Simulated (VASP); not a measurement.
# Li8Ga7Br24 (a cell with a defect) in VASP: relaxation of the atoms with PBEsol

Aim: the relaxation of the atoms of Li8Ga7Br24 (a cell with a defect) with PBEsol.

Everything below comes from runs of VASP 6.6.1. Logs are shortened: lines on timing, memory, paths and dates and some standing lists are left out, and cuts for length are marked.

## Step 1: The cell of the first run

The cell holds a defect, 39 atoms: a = 12.987 Å, b = 9.956 Å, c = 12.179 Å, α = 71.04°, β = 49.51°, γ = 62.49°.

## Step 2: Relaxation of the atoms, PBEsol, collinear spin

File INCAR:

```
SYSTEM = Li8Ga7Br24
PREC = Accurate
ENCUT = 520
EDIFF = 1E-7
ISMEAR = -1
SIGMA = 0.01
LREAL = Auto
LASPH = .True.
NELM = 150
ALGO = Normal
ISIF = 2
LWAVE = .False.
LCHARG = .False.
ISPIN = 2
MAGMOM = 0 0 0 0 0 0 0 0 0 0 0 0 0 0 0 0 0 0 0.37 0 0 0.01 0.01 0 0 0 0.01 0.01 0 0 0 0 0.37 0 0 0 0 0 0
LORBIT = 11
NUPDOWN = 1.0
GGA = PS
IBRION = 2
NSW = 90
EDIFFG = -0.02
NCORE = 4
```

File KPOINTS:

```
regular mesh
0
Gamma
  1 1 1
  0 0 0
```

File POSCAR:

```
Li8Ga7Br24
1.0
   -0.4790707600     10.2863337600      7.9129597200
    6.0407723800      0.0000000000      7.9142655000
    6.5198431400     10.2863337600      0.0013057800
Li Ga Br
8 7 24
Direct
    0.0000000000      0.5000000000      0.5000000000
    0.5000000000      0.0000000000      0.0000000000
    0.0000000000      0.0000000000      0.5000000000
    0.5000000000      0.5000000000      0.0000000000
    0.2500000000      0.2500000000      0.7500000000
    0.7500000000      0.7500000000      0.2500000000
    0.2500000000      0.7500000000      0.7500000000
    0.7500000000      0.2500000000      0.2500000000
    0.3669823200      0.5929459000      0.3830176800
    0.8669823200      0.0929459000      0.8830176800
    0.4360773300      0.3206380100      0.8139226700
    0.9360773300      0.8206380100      0.3139226700
    0.1330176800      0.9070541000      0.1169823200
    0.6330176800      0.4070541000      0.6169823200
    0.0639226700      0.1793619900      0.6860773300
    0.3883769300      0.2961817200      0.0441076800
    0.8883769300      0.7961817200      0.5441076800
    0.1116230700      0.2038182800      0.4558923200
    0.6116230700      0.7038182800      0.9558923200
    0.2058923200      0.4786663400      0.8616230700
    0.7058923200      0.9786663400      0.3616230700
    0.3302946300      0.7408663900      0.9197053700
    0.8302946300      0.2408663900      0.4197053700
    0.4569272500      0.3513790100      0.4773498800
    0.9569272500      0.8513790100      0.9773498800
    0.2273498800      0.9643438700      0.2069272500
    0.7273498800      0.4643438700      0.7069272500
    0.0430727500      0.1486209900      0.0226501200
    0.5430727500      0.6486209900      0.5226501200
    0.2726501200      0.5356561300      0.2930727500
    0.7726501200      0.0356561300      0.7930727500
    0.2941076800      0.0213336600      0.6383769300
    0.7941076800      0.5213336600      0.1383769300
    0.4607075900      0.0763631700      0.7892924100
    0.9607075900      0.5763631700      0.2892924100
    0.0392924100      0.4236368300      0.7107075900
    0.5392924100      0.9236368300      0.2107075900
    0.1697053700      0.7591336100      0.5802946300
    0.6697053700      0.2591336100      0.0802946300
```

Potentials or basis: VASP PAW PBE potentials, release 64 (Li_sv, Ga_d, Br).

Launch:

```bash
cat potpaw_PBE.64/Li_sv/POTCAR potpaw_PBE.64/Ga_d/POTCAR potpaw_PBE.64/Br/POTCAR > POTCAR
mpirun -np 4 vasp_gam > vasp.out
```

OUTCAR:

```text
SYSTEM = Li8Ga7Br24
   PREC = Accurate
   ENCUT = 520
   EDIFF = 1E-7
   ISMEAR = -1
   LREAL = Auto
   LASPH = .True.
   NELM = 150
   ISIF = 2
   ISPIN = 2
   LORBIT = 11
   NUPDOWN = 1.0
   GGA = PS
   IBRION = 2
   NSW = 90
   EDIFFG = -0.02

 ion  position               nearest neighbor table
   1  0.000  0.500  0.500-  17 2.67  18 2.67
   2  0.500  0.000  0.000-  16 2.67  19 2.67
   3  0.000  0.000  0.500-
   4  0.500  0.500  0.000-
   5  0.250  0.250  0.750-  20 2.67  32 2.67
   6  0.750  0.750  0.250-  21 2.67  33 2.67
   7  0.250  0.750  0.750-
   8  0.750  0.250  0.250-
   9  0.367  0.593  0.383-  38 2.40  24 2.41  30 2.41
  10  0.867  0.093  0.883-  39 2.40  15 2.40  25 2.41  31 2.41
  11  0.436  0.321  0.814-  34 2.40  16 2.40  20 2.40  14 2.40
  12  0.936  0.821  0.314-  35 2.40  17 2.40  21 2.40  13 2.40
  13  0.133  0.907  0.117-  22 2.40  12 2.40  28 2.41  26 2.41
  14  0.633  0.407  0.617-  23 2.40  11 2.40  29 2.41  27 2.41
  15  0.064  0.179  0.686-  36 2.40  18 2.40  32 2.40  10 2.40
  16  0.388  0.296  0.044-  11 2.40   2 2.67
  17  0.888  0.796  0.544-  12 2.40   1 2.67
  18  0.112  0.204  0.456-  15 2.40   1 2.67
  19  0.612  0.704  0.956-   2 2.67
  20  0.206  0.479  0.862-  11 2.40   5 2.67
  21  0.706  0.979  0.362-  12 2.40   6 2.67
  22  0.330  0.741  0.920-  13 2.40
  23  0.830  0.241  0.420-  14 2.40
  24  0.457  0.351  0.477-   9 2.41
  25  0.957  0.851  0.977-  10 2.41
  26  0.227  0.964  0.207-  13 2.41
  27  0.727  0.464  0.707-  14 2.41
  28  0.043  0.149  0.023-  13 2.41
  29  0.543  0.649  0.523-  14 2.41
  30  0.273  0.536  0.293-   9 2.41
  31  0.773  0.036  0.793-  10 2.41
  32  0.294  0.021  0.638-  15 2.40   5 2.67
  33  0.794  0.521  0.138-   6 2.67
  34  0.461  0.076  0.789-  11 2.40
  35  0.961  0.576  0.289-  12 2.40
  36  0.039  0.424  0.711-  15 2.40
  37  0.539  0.924  0.211-
  38  0.170  0.759  0.580-   9 2.40
  39  0.670  0.259  0.080-  10 2.40

  LATTYP: Found a base centered monoclinic cell.
 ALAT       =    13.0396865415
 B/A-ratio  =     1.5776964772
 C/A-ratio  =     0.7635329767
 COS(beta)  =    -0.6068920563

  Lattice vectors:

 A1 = (  -6.5198431400,  10.2863337600,  -0.0013057800)
 A2 = (  -6.5198431400, -10.2863337600,  -0.0013057800)
 A3 = (   6.0407723800,   0.0000000000,   7.9142655000)

Analysis of symmetry for initial positions (statically):
=====================================================================
 Subroutine PRICEL returns:
 Original cell was already a primitive cell.

 Routine SETGRP: Setting up the symmetry group for a
 base centered monoclinic supercell.

 Subroutine GETGRP returns: Found  2 space group operations
 (whereof  1 operations were pure point group operations)
 out of a pool of  4 trial point group operations.

The static configuration has the point symmetry C_1 .
 The point group associated with its full space group is C_1h.

Analysis of symmetry for dynamics (positions and initial velocities):
=====================================================================
 Subroutine PRICEL returns:
 Original cell was already a primitive cell.

 Routine SETGRP: Setting up the symmetry group for a
 base centered monoclinic supercell.

 Subroutine GETGRP returns: Found  2 space group operations
 (whereof  1 operations were pure point group operations)
 out of a pool of  4 trial point group operations.

The dynamic configuration has the point symmetry C_1 .
 The point group associated with its full space group is C_1h.

Analysis of structural, dynamic, and magnetic symmetry:
=====================================================================
 Subroutine PRICEL returns:
 Original cell was already a primitive cell.

 Routine SETGRP: Setting up the symmetry group for a
 base centered monoclinic supercell.

 Subroutine GETGRP returns: Found  2 space group operations
 (whereof  1 operations were pure point group operations)
 out of a pool of  4 trial point group operations.

[... 146 lines left out ...]
   LNONCOLLINEAR =      F non collinear calculations
   LSORBIT =      F    spin-orbit coupling
   LASPH  =      T    aspherical Exc in radial PAW
   ENCUT  =  520.0 eV  38.22 Ry    6.18 a.u.  24.15 18.51 22.64*2*pi/ulx,y,z
   NELM   =    150;   NELMIN=  2; NELMDL= -5     # of ELM steps
   EDIFF  = 0.1E-06   stopping-criterion for ELM
   LREAL  =      T    real-space projection
   EDIFFG = -.2E-01   stopping-criterion for IOM
   NSW    =     90    number of steps for IOM
   IBRION =      2    ionic relax: 0-MD 1-quasi-New 2-CG
   NFREE  =      1    steps in history (QN), initial steepest desc. (CG)
   ISIF   =      2    stress and relaxation
   ISYM   =      2    0-nonsym 1-usesym 2-fastsym
   POTIM  = 0.5000    time-step for ionic-motion
   TEBEG  =    0.0;   TEEND  =   0.0 temperature during run
   PSTRESS=    0.0 pullay stress
   NELECT =     283.0000    total number of electrons
   NUPDOWN=       1.0000    fix difference up-down
   EMIN   =  10.00;   EMAX   =-10.00  energy-range for DOS
   EFERMI =   0.00;   METHOD = LEGACY
   ISMEAR =    -1;   SIGMA  =   0.01  broadening in eV -4-tet -1-fermi 0-gaus
   EFERMI_NEDOS =   21; number of points for ismear=-14 and -15
   IALGO  =     38    algorithm
   IMIX   =      4    mixing-type and parameters
     AMIX     =   0.40;   BMIX     =  1.00
     AMIX_MAG =   1.60;   BMIX_MAG =  1.00
  volume/ion in A,a.u.               =      27.21       183.66
  Fermi-wavevector in a.u.,A,eV,Ry     =   1.053690  1.991186 15.106049  1.110263
  Thomas-Fermi vector in A             =   2.188822
   LORBIT       =     11    0 simple, 1 ext, 2 COOP (PROOUT), +10 PAW based schemes
   GGA     = PS    functional components
   LHFCALC =     F    Hartree Fock is set to
   AEXX    =    0.0000 exact exchange contribution
   IVDW    =     0    specifies the selected vdW correction
   LEPSILON=     F    determine dielectric tensor
   LRPA    =     F    only Hartree local field effects (RPA)
 conjugate gradient relaxation of ions
 spin polarized calculation
  energy-cutoff  :      520.00
  volume of cell :     1061.38
 maximum number of plane-waves:     14319
 NGX is ok and might be reduce to    84
   NGX = 49   NGY = 37   NGZ = 45

--------------------------------------- Ionic step        1  -------------------------------------------

 number of electron     282.9999981 magnetization       1.0000006

 Free energy of the ion-electron system (eV)
  ---------------------------------------------------
  ext. energy  EPLUGINS =         0.00000000
  ---------------------------------------------------
  free energy    TOTEN  =      -122.13629478 eV

  energy without entropy =     -122.12268892  energy(sigma->0) =     -122.12949185

------------------------ aborting loop because EDIFF is reached ----------------------------------------

  FORCE on cell =-STRESS in cart. coord.  units (eV):
  Direction    XX          YY          ZZ          XY          YZ          ZX
  --------------------------------------------------------------------------------------
  -------------------------------------------------------------------------------------
  Total       -3.8891422     -3.4359482     -5.3798592      0.0000000     -0.0000000     -1.1163544
  in kB       -5.8707344     -5.1866293     -8.1210001      0.0000000     -0.0000000     -1.6851582
  external PRESSURE =      -6.3927879 kB  Pullay stress =       0.0000000 kB
[... 200 lines left out ...]
  FREE ENERGIE OF THE ION-ELECTRON SYSTEM (eV)
  ---------------------------------------------------
  free  energy   TOTEN  =      -122.4450746336 eV

  energy  without entropy=     -122.4312941346  energy(sigma->0) =     -122.43818438

[... ionic steps 4 to 56 ...]

--------------------------------------- Ionic step       57  -------------------------------------------

 number of electron     283.0000014 magnetization       1.0000000

------------------------ aborting loop because EDIFF is reached ----------------------------------------
[... 141 lines left out ...]
--------------------------------------- Ionic step       59  -------------------------------------------

 number of electron     283.0000014 magnetization       1.0000000

 Free energy of the ion-electron system (eV)
  ---------------------------------------------------
  ext. energy  EPLUGINS =         0.00000000
  ---------------------------------------------------
  free energy    TOTEN  =      -123.71970984 eV

  energy without entropy =     -123.71970984  energy(sigma->0) =     -123.71970984

 E-fermi :   0.8369     XC(G=0):  -8.3040

 val. band max:        0.5983220925   @ k =   0.0000   0.0000   0.0000
 cond. band min:       1.0771296534   @ k =   0.0000   0.0000   0.0000
 fundamental gap:      0.4788075609
 Fermi energy:         0.8574570929

 spin component 1

 k-point     1 :       0.0000    0.0000    0.0000
  band No.  band energies     occupation
      1     -44.2971      1.00000
      2     -44.2971      1.00000
      3     -44.1335      1.00000
      4     -44.1335      1.00000
      5     -44.1163      1.00000
      6     -44.1163      1.00000
[... 145 lines left out ...]
    152       4.9107      0.00000
    153       5.1771      0.00000
 Fermi energy:         0.8369206569

 spin component 2

 k-point     1 :       0.0000    0.0000    0.0000
  band No.  band energies     occupation
      1     -44.2970      1.00000
      2     -44.2970      1.00000
      3     -44.1335      1.00000
      4     -44.1335      1.00000
      5     -44.1162      1.00000
      6     -44.1162      1.00000
[... 145 lines left out ...]
    152       4.9134      0.00000
    153       5.1793      0.00000
 [bands above 153 left out]

------------------------ aborting loop because EDIFF is reached ----------------------------------------

  FORCE on cell =-STRESS in cart. coord.  units (eV):
  Direction    XX          YY          ZZ          XY          YZ          ZX
  --------------------------------------------------------------------------------------
  -------------------------------------------------------------------------------------
  Total        0.6661201     -0.0219965     -1.4756695      0.0000000     -0.0000000     -1.3118751
  in kB        1.0055211     -0.0332041     -2.2275512      0.0000000     -0.0000000     -1.9803006
  external PRESSURE =      -0.4184114 kB  Pullay stress =       0.0000000 kB
[... 54 lines left out ...]
  FREE ENERGIE OF THE ION-ELECTRON SYSTEM (eV)
  ---------------------------------------------------
  free  energy   TOTEN  =      -123.7197098396 eV

  energy  without entropy=     -123.7197098396  energy(sigma->0) =     -123.71970984

 reached required accuracy - stopping structural energy minimisation

 total charge

# of ion       s       p       d       tot
------------------------------------------
    1        2.009   0.040   0.000   2.049
    2        2.009   0.040   0.000   2.050
    3        2.004   0.032   0.000   2.036
    4        2.006   0.035   0.000   2.041
    5        2.009   0.040   0.000   2.049
    6        2.009   0.040   0.000   2.050
[... 31 lines left out ...]
   38        1.605   3.227   0.016   4.848
   39        1.603   3.251   0.016   4.870
--------------------------------------------------
tot         60.744  82.754  70.556 214.055

 magnetization (x)

# of ion       s       p       d       tot
------------------------------------------
    1        0.000   0.000   0.000   0.000
    2        0.000  -0.000   0.000  -0.000
    3        0.000   0.000   0.000   0.000
    4        0.000   0.000   0.000   0.000
    5        0.000   0.000   0.000   0.000
    6        0.000  -0.000   0.000  -0.000
[... 31 lines left out ...]
   38       -0.000  -0.000  -0.000  -0.000
   39       -0.000   0.000  -0.000   0.000
--------------------------------------------------
tot          0.032   0.691   0.005   0.728
```

Run time: 3.9 h. Hardware: 4 MPI ranks of Intel Xeon Platinum 8488C (Sapphire Rapids), shared host; peak memory 0.63 GiB.

Results:

- Free energy: -123.7197 eV
- Energy gained by relaxing: 40.6 meV/atom
- Ionic steps: 59
- Largest force after relaxing: 0.013 eV/Å
- Net moment: 1.00 μB per cell
- Site moments: Li +0.00, -0.00 (each value once); Ga -0.00, +0.00 (each value once); Br +0.00, +0.34, +0.01, -0.00 (each value once) μB
- Valence electrons inside the program's atomic spheres: Li 2.05, 2.04 (each value once); Ga 11.60, 11.61, 11.63 (each value once); Br 4.86, 4.78, 4.85, 4.83, 4.89, 4.87 (each value once)

Forces on the atoms (eV/Å):
```
Li   0.002  0.004 -0.003
Li  -0.003  0.005  0.000
Li  -0.001 -0.008 -0.001
Li  -0.002 -0.005  0.009
Li   0.002 -0.004 -0.003
Li  -0.003 -0.005  0.000
Li  -0.001  0.008 -0.001
Li  -0.002  0.005  0.009
Ga   0.006  0.000 -0.007
Ga  -0.010  0.000  0.006
Ga   0.003  0.004  0.002
Ga   0.003 -0.004  0.002
Ga  -0.002  0.004 -0.003
Ga  -0.002 -0.004 -0.003
Ga   0.008  0.000 -0.007
Br   0.010 -0.005  0.001
Br   0.001 -0.001 -0.006
Br   0.003  0.001 -0.002
Br   0.006 -0.002  0.008
Br   0.001  0.001 -0.006
Br   0.010  0.005  0.001
Br  -0.001 -0.004 -0.006
Br  -0.001  0.004 -0.006
Br  -0.010 -0.006 -0.001
Br   0.006 -0.011 -0.002
Br   0.001  0.004  0.006
Br  -0.005 -0.003  0.001
Br  -0.005  0.003  0.001
Br   0.001 -0.004  0.006
Br  -0.010  0.006 -0.001
Br   0.006  0.011 -0.002
Br   0.003 -0.001 -0.002
Br   0.006  0.002  0.008
Br  -0.004 -0.006  0.008
Br  -0.004  0.006  0.008
Br   0.007  0.000 -0.011
Br  -0.006  0.000  0.003
Br  -0.003  0.000 -0.009
Br  -0.011  0.000  0.001
```

The path:
```csv
step,energy change (eV),largest force (eV/Å),pressure (GPa)
1,0.0000,0.7709,-0.64
3,-0.3088,0.7196,-0.07
5,-0.5886,1.0809,-0.17
7,-0.7242,0.2120,-0.12
9,-0.7734,0.3650,-0.02
11,-0.7836,0.7168,0.06
13,-0.8152,0.5202,0.06
15,-0.8749,0.4413,0.12
17,-0.9561,0.2814,0.06
19,-0.9989,0.2815,0.07
21,-1.0855,0.3229,0.06
23,-1.1793,0.5469,-0.04
25,-1.2104,1.2694,-0.04
27,-1.3222,0.4329,-0.06
29,-1.3929,0.2315,-0.09
31,-1.4248,0.2312,-0.04
33,-1.4633,0.2665,0.03
35,-1.4972,0.1784,-0.06
37,-1.5213,0.1453,-0.09
39,-1.5414,0.1614,-0.06
41,-1.5566,0.1196,0.01
43,-1.5671,0.0990,0.00
45,-1.5720,0.0400,-0.03
47,-1.5756,0.0692,-0.06
49,-1.5778,0.0393,-0.05
51,-1.5794,0.0361,-0.02
53,-1.5808,0.0319,-0.02
55,-1.5822,0.0271,-0.03
57,-1.5830,0.0201,-0.05
59,-1.5834,0.0131,-0.04
```

Final structure:
```xyz
39
Lattice="-0.4791 10.2863 7.9130 6.0408 0.0000 7.9143 6.5198 10.2863 0.0013" Properties=species:S:1:pos:R:3 pbc="T T T"
Li    5.7213   14.9987   11.8022
Li    5.8265    5.6964   11.5436
Li    2.7891   15.2360    7.9388
Li    9.1299   15.6194    8.1094
Li    6.2004   10.7171    3.8893
Li    5.8265    9.7331   11.5436
Li    9.3089   10.4799    7.9401
Li    2.6101   10.0964    8.1081
Ga    6.3769    7.7148    6.1760
Ga    5.7955   18.0011    7.6819
Ga    7.0270   13.0356    6.0297
Ga    6.5479   12.6803   13.9426
Ga    6.1747    2.5751    8.2707
Ga    6.1747   12.8544    8.2707
Ga    5.3801    7.7147    2.0237
Br    1.9050    4.5960    5.5684
Br    7.8825   14.6140   13.3478
Br    4.1508    5.7842    2.6502
Br   10.1528   16.5727   10.3046
Br    8.3615   11.1018    5.4349
Br    7.9458   10.8335   13.4827
Br   10.3153   12.9630    8.6115
Br    3.7955   12.7528    8.6102
Br    5.0807    9.6324    6.3318
Br   10.9976   19.9130   14.4352
Br    7.0839    4.4853    9.3937
Br    7.0537   14.7299    9.5517
Br    1.0129    0.6996    1.6374
Br    7.0839   10.9442    9.3937
Br    5.0807    5.7971    6.3318
Br    4.9569   16.0892    6.5209
Br    4.1508    9.6453    2.6502
Br    3.6330    9.1431   10.3032
Br    5.3947   13.1076    4.2724
Br    4.9156   12.6082   12.1854
Br    7.2210    7.7147    3.8431
Br    7.1034    7.7147   11.5515
Br    8.3019    7.7147    7.4841
Br    1.6359    7.7148    7.4780
```

Caveat: the k points lie up to 0.71 Å⁻¹ apart; the cutoff is under 1.25 times the usual one of these potentials, so pressure, stress and relaxed cells hold a basis-set (Pulay) error; the PAW data sets were made with another functional, which shifts forces and pressure a little; the total moment is fixed, so each spin has its own Fermi level and the state may be an excited one.
